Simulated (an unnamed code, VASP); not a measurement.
**One calculation of TlBi2, two programs**

Contents of INCAR:

```
  AGGAC = 1.0
  AGGAX = 1.0
  ALDAC = 0.0
  ALDAX = 1.0
  ALGO = Normal
  EDIFF = 1E-7
  EDIFFG = -0.01
  ENCUT = 600
  GGA = B5
  IBRION = 2
  ISIF = 3
  ISMEAR = 1
  IVDW = 12
  LASPH = True
  LCHARG = False
  LREAL = False
  LWAVE = False
  NELM = 60
  NSW = 80
  PREC = Accurate
  SIGMA = 0.15
  VDW_A1 = 0.4298
  VDW_A2 = 4.2359
  VDW_S6 = 1.0
  VDW_S8 = 2.6996
```

KPOINTS

```
k-points
0
Gamma
  6 6 8
```

File POSCAR:

```
TlBi2
1.0
    5.7086645000      0.0000000000      0.0000000000
   -2.8543322500      4.9438484800      0.0000000000
    0.0000000000      0.0000000000      3.3937555800
Tl Bi
1 2
Direct
    0.0000000000      0.0000000000      0.0000000000
    0.6666666667      0.3333333333      0.5000000000
    0.3333333333      0.6666666667      0.5000000000
```

Input for the unnamed code:

```yaml
crystal:
  lattice:
    - [5.7086645, 0.0, 0.0]
    - [-2.85433225, 4.94384848, 0.0]
    - [0.0, 0.0, 3.39375558]
  atoms:
    - { symbol: Tl, position: [0.0, 0.0, 0.0] }
    - { symbol: Bi, position: [0.6666666666666666, 0.3333333333333333, 0.5] }
    - { symbol: Bi, position: [0.3333333333333333, 0.6666666666666666, 0.5] }
kpoints:
  mp_grid:
    grid: [6, 6, 8]
    shift: [0.0, 0.0, 0.0]
hamiltonian:
  xc: blyp
  dispersion: d3bj
scf:
  occupations:
    method: cold
    width: 0.15
relax:
  cell: {}
```

Alike in both runs: task relaxation of cell and atoms; functional BLYP; dispersion D3(BJ); k mesh 6 × 6 × 8; no spin polarisation.

|  | VASP | unnamed code |
| --- | --- | --- |
| version | VASP 6.6.1 | unnamed code |
| potentials or method | VASP PAW PBE potentials, release 64 (Tl_d, Bi_d) | plane waves, PAW |
| plane-wave cutoff (eV) | 600 | 420 |
| occupations | methfessel-paxton of order 1, width 0.15 eV | cold, width 0.15 eV |
| valence electrons in the cell | 43 | 43 |

|  | VASP | unnamed code | unnamed code less VASP |
| --- | --- | --- | --- |
| relaxed volume (Å³/atom) | 31.54 | 31.40 | -0.144 |
| relaxed cell length with the largest relative difference (Å) | 5.701 | 5.692 | -0.0091 |

VASP's potentials were made for PBE, not for BLYP.

Neither program's run includes spin-orbit coupling.
